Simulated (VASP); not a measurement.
# SiO2 (P4_2/mnm) in VASP: a series of runs

SiO2 is run at these levels: PBE; tasks: single point.

Program: VASP 6.6.1. These are calculated values, not measurements. Logs are shortened: lines on timing, memory, paths and dates and some standing lists are left out, and cuts for length are marked.

**1. The cell of the first run**

Symmetry: P4_2/mnm, No. 136, tetragonal system. The conventional cell has a = 4.094 Å, b = 4.094 Å, c = 2.612 Å, α = 90.00°, β = 90.00°, γ = 90.00°. Si (site symmetry mmm) has 6 O at 1.73 to 1.76 Å within 2.3 Å. Within 2.3 Å of O (site symmetry m2m) lie 3 Si at 1.73 to 1.76 Å and 1 O at 2.27 Å.

**2. Single point, PBE (strain -2.0%)**

INCAR

```
ALGO = Normal
EDIFF = 1E-6
ENCUT = 520
GGA = PE
ISIF = 2
ISMEAR = 0
LASPH = T
LCHARG = F
LREAL = F
LUSENCCL = F
LWAVE = F
NBANDS = 25
NELM = 60
PREC = Accurate
SIGMA = 0.01
```

KPOINTS

```
k-points
0
Gamma
  4 4 6
```

POSCAR

```
SiO2
1.0
    4.0937540000      0.0000000000      0.0000000000
    0.0000000000      4.0937540000      0.0000000000
    0.0000000000      0.0000000000      2.6118960000
Si O
2 4
Direct
    0.0000000000      0.0000000000      0.0000000000
    0.5000000000      0.5000000000      0.5000000000
    0.3036227860      0.3036227860      0.0000000000
    0.1963772140      0.8036227860      0.5000000000
    0.6963772140      0.6963772140      0.0000000000
    0.8036227860      0.1963772140      0.5000000000
```

Potentials or basis: VASP PAW PBE potentials, release 64 (Si, O).

The run is started by

```sh
$ cat potpaw_PBE.64/Si/POTCAR potpaw_PBE.64/O/POTCAR > POTCAR
$ mpirun -np 1 vasp_std > vasp.out
```

OUTCAR:

```text
EDIFF = 1E-6
   ENCUT = 520
   GGA = PE
   ISIF = 2
   ISMEAR = 0
   LASPH = T
   LREAL = F
   NELM = 60
   PREC = Accurate

 ion  position               nearest neighbor table
   1  0.000  0.000  0.000-   4 1.73   6 1.73   4 1.73   6 1.73   5 1.76   3 1.76
   2  0.500  0.500  0.500-   3 1.73   5 1.73   3 1.73   5 1.73   4 1.76   6 1.76
   3  0.304  0.304  0.000-   2 1.73   2 1.73   1 1.76
   4  0.196  0.804  0.500-   1 1.73   1 1.73   2 1.76
   5  0.696  0.696  0.000-   2 1.73   2 1.73   1 1.76
   6  0.804  0.196  0.500-   1 1.73   1 1.73   2 1.76

  LATTYP: Found a simple tetragonal cell.
 ALAT       =     4.0937540000
 C/A-ratio  =     0.6380197735

  Lattice vectors:

 A1 = (   4.0937540000,   0.0000000000,   0.0000000000)
 A2 = (   0.0000000000,   4.0937540000,   0.0000000000)
 A3 = (   0.0000000000,   0.0000000000,   2.6118960000)

Analysis of symmetry for initial positions (statically):
=====================================================================
 Subroutine PRICEL returns:
 Original cell was already a primitive cell.

 Routine SETGRP: Setting up the symmetry group for a
 simple tetragonal supercell.

 Subroutine GETGRP returns: Found 16 space group operations
 (whereof  8 operations were pure point group operations)
 out of a pool of 16 trial point group operations.

The static configuration has the point symmetry D_2h.
 The point group associated with its full space group is D_4h.

Analysis of symmetry for dynamics (positions and initial velocities):
=====================================================================
 Subroutine PRICEL returns:
 Original cell was already a primitive cell.

 Routine SETGRP: Setting up the symmetry group for a
 simple tetragonal supercell.

 Subroutine GETGRP returns: Found 16 space group operations
 (whereof  8 operations were pure point group operations)
 out of a pool of 16 trial point group operations.

The dynamic configuration has the point symmetry D_2h.
 The point group associated with its full space group is D_4h.

 Subroutine INISYM returns: Found 16 space group operations
 (whereof  8 operations are pure point group operations),
 and found     1 'primitive' translations

----------------------------------------------------------------------------------------

                                     Primitive cell

  volume of cell :      43.7723

  direct lattice vectors                    reciprocal lattice vectors
     4.093754000  0.000000000  0.000000000     0.244274570  0.000000000  0.000000000
     0.000000000  4.093754000  0.000000000     0.000000000  0.244274570  0.000000000
     0.000000000  0.000000000  2.611896000     0.000000000  0.000000000  0.382863636

  length of vectors
     4.093754000  4.093754000  2.611896000     0.244274570  0.244274570  0.382863636

  position of ions in fractional coordinates (direct lattice)
     0.000000000  0.000000000  0.000000000
     0.500000000  0.500000000  0.500000000
     0.303622786  0.303622786  0.000000000
     0.196377214  0.803622786  0.500000000
     0.696377214  0.696377214  0.000000000
     0.803622786  0.196377214  0.500000000

  ion indices of the primitive-cell ions
   primitive index   ion index
                 1           1
                 2           2
                 3           3
                 4           4
                 5           5
                 6           6

----------------------------------------------------------------------------------------

 KPOINTS: k-points

Automatic generation of k-mesh.
 Grid dimensions read from file:
 generate k-points for:    4    4    6

 Generating k-lattice:

  Cartesian coordinates                     Fractional coordinates (reciprocal lattice)
     0.061068643  0.000000000  0.000000000     0.250000000  0.000000000  0.000000000
     0.000000000  0.061068643  0.000000000     0.000000000  0.250000000  0.000000000
     0.000000000  0.000000000  0.063810606     0.000000000  0.000000000  0.166666667

  Length of vectors
     0.061068643  0.061068643  0.063810606

  Shift w.r.t. Gamma in fractional coordinates (k-lattice)
     0.000000000  0.000000000  0.000000000

 Subroutine IBZKPT returns following result:
 ===========================================

 Found     24 irreducible k-points:

 Following reciprocal coordinates:
            Coordinates               Weight
  0.000000  0.000000  0.000000      1.000000
  0.250000  0.000000  0.000000      4.000000
  0.500000  0.000000  0.000000      2.000000
  0.250000  0.250000  0.000000      4.000000
  0.500000  0.250000  0.000000      4.000000
  0.500000  0.500000  0.000000      1.000000
[... 16 lines left out ...]
  0.500000  0.250000  0.500000      4.000000
  0.500000  0.500000  0.500000      1.000000
   k-points           NKPTS =     24   k-points in BZ     NKDIM =     24   number of bands    NBANDS=     25
   number of dos      NEDOS =    301   number of ions     NIONS =      6
   total plane-waves  NPLWV =  18000
   dimension x,y,z NGX =    30 NGY =   30 NGZ =   20
   dimension x,y,z NGXF=    60 NGYF=   60 NGZF=   40
   ions per type =               2   4
   NGX,Y,Z   is equivalent  to a cutoff of  12.18, 12.18, 12.73 a.u.
   NGXF,Y,Z  is equivalent  to a cutoff of  24.37, 24.37, 25.46 a.u.
 SYSTEM =  unknown system
   PREC   = accura    normal or accurate (medium, high low for compatibility)
   ISTART =      0    job   : 0-new  1-cont  2-samecut
   ICHARG =      2    charge: 1-file 2-atom 10-const
   ISPIN  =      1    spin polarized calculation?
   LNONCOLLINEAR =      F non collinear calculations
   LSORBIT =      F    spin-orbit coupling
   LASPH  =      T    aspherical Exc in radial PAW
   ENCUT  =  520.0 eV  38.22 Ry    6.18 a.u.   7.61  7.61  4.86*2*pi/ulx,y,z
   NELM   =     60;   NELMIN=  2; NELMDL= -5     # of ELM steps
   EDIFF  = 0.1E-05   stopping-criterion for ELM
   LREAL  =      F    real-space projection
   EDIFFG = 0.1E-04   stopping-criterion for IOM
   NSW    =      0    number of steps for IOM
   IBRION =     -1    ionic relax: 0-MD 1-quasi-New 2-CG
   NFREE  =      0    steps in history (QN), initial steepest desc. (CG)
   ISIF   =      2    stress and relaxation
   ISYM   =      2    0-nonsym 1-usesym 2-fastsym
   POTIM  = 0.5000    time-step for ionic-motion
   TEBEG  =    0.0;   TEEND  =   0.0 temperature during run
   PSTRESS=    0.0 pullay stress
   NELECT =      32.0000    total number of electrons
   NUPDOWN=      -1.0000    fix difference up-down
   EMIN   =  10.00;   EMAX   =-10.00  energy-range for DOS
   EFERMI =   0.00;   METHOD = LEGACY
   ISMEAR =     0;   SIGMA  =   0.01  broadening in eV -4-tet -1-fermi 0-gaus
   EFERMI_NEDOS =   21; number of points for ismear=-14 and -15
   IALGO  =     38    algorithm
   IMIX   =      4    mixing-type and parameters
     AMIX     =   0.40;   BMIX     =  1.00
     AMIX_MAG =   1.60;   BMIX_MAG =  1.00
  volume/ion in A,a.u.               =       7.30        49.23
  Fermi-wavevector in a.u.,A,eV,Ry     =   1.474773  2.786916 29.592045  2.174954
  Thomas-Fermi vector in A             =   2.589503
   LORBIT       =      0    0 simple, 1 ext, 2 COOP (PROOUT), +10 PAW based schemes
   GGA     = PE    functional components
   LHFCALC =     F    Hartree Fock is set to
   AEXX    =    0.0000 exact exchange contribution
   IVDW    =     0    specifies the selected vdW correction
   LEPSILON=     F    determine dielectric tensor
   LRPA    =     F    only Hartree local field effects (RPA)
 non-spin polarized calculation
 Gauss-broadening in eV      SIGMA  =   0.01
  energy-cutoff  :      520.00
  volume of cell :       43.77
 maximum number of plane-waves:      1194
   NGX = 15   NGY = 15   NGZ =  9

 number of electron      32.0000002 magnetization

 Free energy of the ion-electron system (eV)
  ---------------------------------------------------
  ext. energy  EPLUGINS =         0.00000000
  ---------------------------------------------------
  free energy    TOTEN  =       -45.87483080 eV

  energy without entropy =      -45.87483080  energy(sigma->0) =      -45.87483080

 E-fermi :   9.2337     XC(G=0): -12.6020

 val. band max:        9.1550046675   @ k =   0.0000   0.0000   0.0000
 cond. band min:      15.8124596484   @ k =   0.0000   0.0000   0.0000
 fundamental gap:      6.6574549808
 Fermi energy:         9.2337168842

 k-point     1 :       0.0000    0.0000    0.0000
  band No.  band energies     occupation
      1     -14.1047      2.00000
      2     -10.1937      2.00000
      3     -10.1937      2.00000
      4      -9.7855      2.00000
      5      -2.2836      2.00000
      6       2.2789      2.00000
[... 17 lines left out ...]
     24      24.4669      0.00000
     25      25.7320      0.00000

 k-point     2 :       0.2500    0.0000    0.0000
  band No.  band energies     occupation
      1     -13.7545      2.00000
      2     -11.3553      2.00000
      3     -10.0100      2.00000
      4      -9.3725      2.00000
      5      -1.8433      2.00000
      6       0.9585      2.00000
[... 17 lines left out ...]
     24      23.4845      0.00000
     25      25.2068      0.00000

 k-point     3 :       0.5000    0.0000    0.0000
  band No.  band energies     occupation
      1     -12.7636      2.00000
      2     -12.7636      2.00000
      3      -9.5898      2.00000
      4      -9.5898      2.00000
      5      -0.6846      2.00000
      6      -0.6846      2.00000
[... 552 lines left out ...]
 k-point    23 :       0.5000    0.2500    0.5000
  band No.  band energies     occupation
      1     -10.8017      2.00000
      2     -10.8017      2.00000
      3      -9.5957      2.00000
      4      -9.5957      2.00000
      5      -1.5743      2.00000
      6      -1.5743      2.00000
[... 17 lines left out ...]
     24      23.1191      0.00000
     25      25.3732      0.00000

 k-point    24 :       0.5000    0.5000    0.5000
  band No.  band energies     occupation
      1     -10.7550      2.00000
      2     -10.7550      2.00000
      3      -9.5574      2.00000
      4      -9.5574      2.00000
      5      -2.1254      2.00000
      6      -2.1254      2.00000
[... 17 lines left out ...]
     24      23.3288      0.00000
     25      25.7730      0.00000

------------------------ aborting loop because EDIFF is reached ----------------------------------------

  FORCE on cell =-STRESS in cart. coord.  units (eV):
  Direction    XX          YY          ZZ          XY          YZ          ZX
  --------------------------------------------------------------------------------------
  -------------------------------------------------------------------------------------
  Total        8.5253608      8.5253608     10.6711961     -0.0000000      0.0000000      0.0000000
  in kB      312.0498570    312.0498570    390.5928771     -0.0000000      0.0000000      0.0000000
  external PRESSURE =     338.2308637 kB  Pullay stress =       0.0000000 kB

 VOLUME and BASIS-vectors are now :
 -----------------------------------------------------------------------------
  energy-cutoff  :      520.00
  volume of cell :       43.77
      direct lattice vectors                 reciprocal lattice vectors
     4.093754000  0.000000000  0.000000000     0.244274570  0.000000000  0.000000000
     0.000000000  4.093754000  0.000000000     0.000000000  0.244274570  0.000000000
     0.000000000  0.000000000  2.611896000     0.000000000  0.000000000  0.382863636

 POSITION                                       TOTAL-FORCE (eV/Angst)
 -----------------------------------------------------------------------------------
      0.00000      0.00000      0.00000         0.000000      0.000000      0.000000
      2.04688      2.04688      1.30595         0.000000      0.000000      0.000000
      1.24296      1.24296      0.00000        -0.013832     -0.013832     -0.000000
      0.80392      3.28983      1.30595         0.013832     -0.013832     -0.000000
      2.85080      2.85080      0.00000         0.013832      0.013832      0.000000
      3.28983      0.80392      1.30595        -0.013832      0.013832      0.000000
 -----------------------------------------------------------------------------------
    total drift:                               -0.000000     -0.000000     -0.000000

  FREE ENERGIE OF THE ION-ELECTRON SYSTEM (eV)
  ---------------------------------------------------
  free  energy   TOTEN  =       -45.8748308026 eV

  energy  without entropy=      -45.8748308026  energy(sigma->0) =      -45.87483080
```

Run time: 16 s. Hardware: 1 × NVIDIA H100 80GB with 1 thread of AMD EPYC 7R13 (Zen 3), shared host; peak memory 1.2 GiB.

Results:

* Free energy: -45.8748 eV
* Pressure: 33.8 GPa
* Largest force: 0.020 eV/Å
* Band gap on the k mesh: 6.66 eV

Forces on the atoms (eV/Å):
```
Si   0.000  0.000  0.000
Si   0.000  0.000  0.000
O   -0.014 -0.014  0.000
O    0.014 -0.014  0.000
O    0.014  0.014  0.000
O   -0.014  0.014  0.000
```

Caveat: the cell differs from its parent crystal (strain -2.0%); the stress differs along the axes, from 31 to 39 GPa.

(Part 1 of 2 ends here.)
